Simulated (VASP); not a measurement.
```
HgS
1.0
    0.00000     2.96567     2.96567
    2.96567     0.00000     2.96567
    2.96567     2.96567     0.00000
Hg S
1 1
Cartesian
  0.00000   0.00000   0.00000
  1.48284   1.48284   1.48284
```

The numbers are results of MS2 meta-GGA, VASP's PBE PAW potentials (set 64) (plane waves; VASP), not measurements. Run with 520 eV cut-off, 11×11×11 Γ-centred mesh, first-order Methfessel-Paxton smearing of 0.10 eV, potentials Hg S.

Question: Give the energy at these volumes per atom, relative to the lowest: 24.49, 25.28, 26.06, 26.84, 27.62 Å³.

Answer: 19.7, 4.8, 0.0, 3.7, 14.5 meV/atom. A third-order Birch-Murnaghan fit gives B0 = 57.6 GPa and B0′ = 4.9.

Measured: a 5.841 Å at 295 K (computed value off by +1.5 %), as given by Cardona et al., (2009), arXiv:0908.2634. The calculation is for a static lattice, while the measured a holds thermal and zero-point effects, which are part of the difference.

The compound is HgS in the zinc blende structure, metacinnabar; cinnabar is the stable form. It was relaxed first.
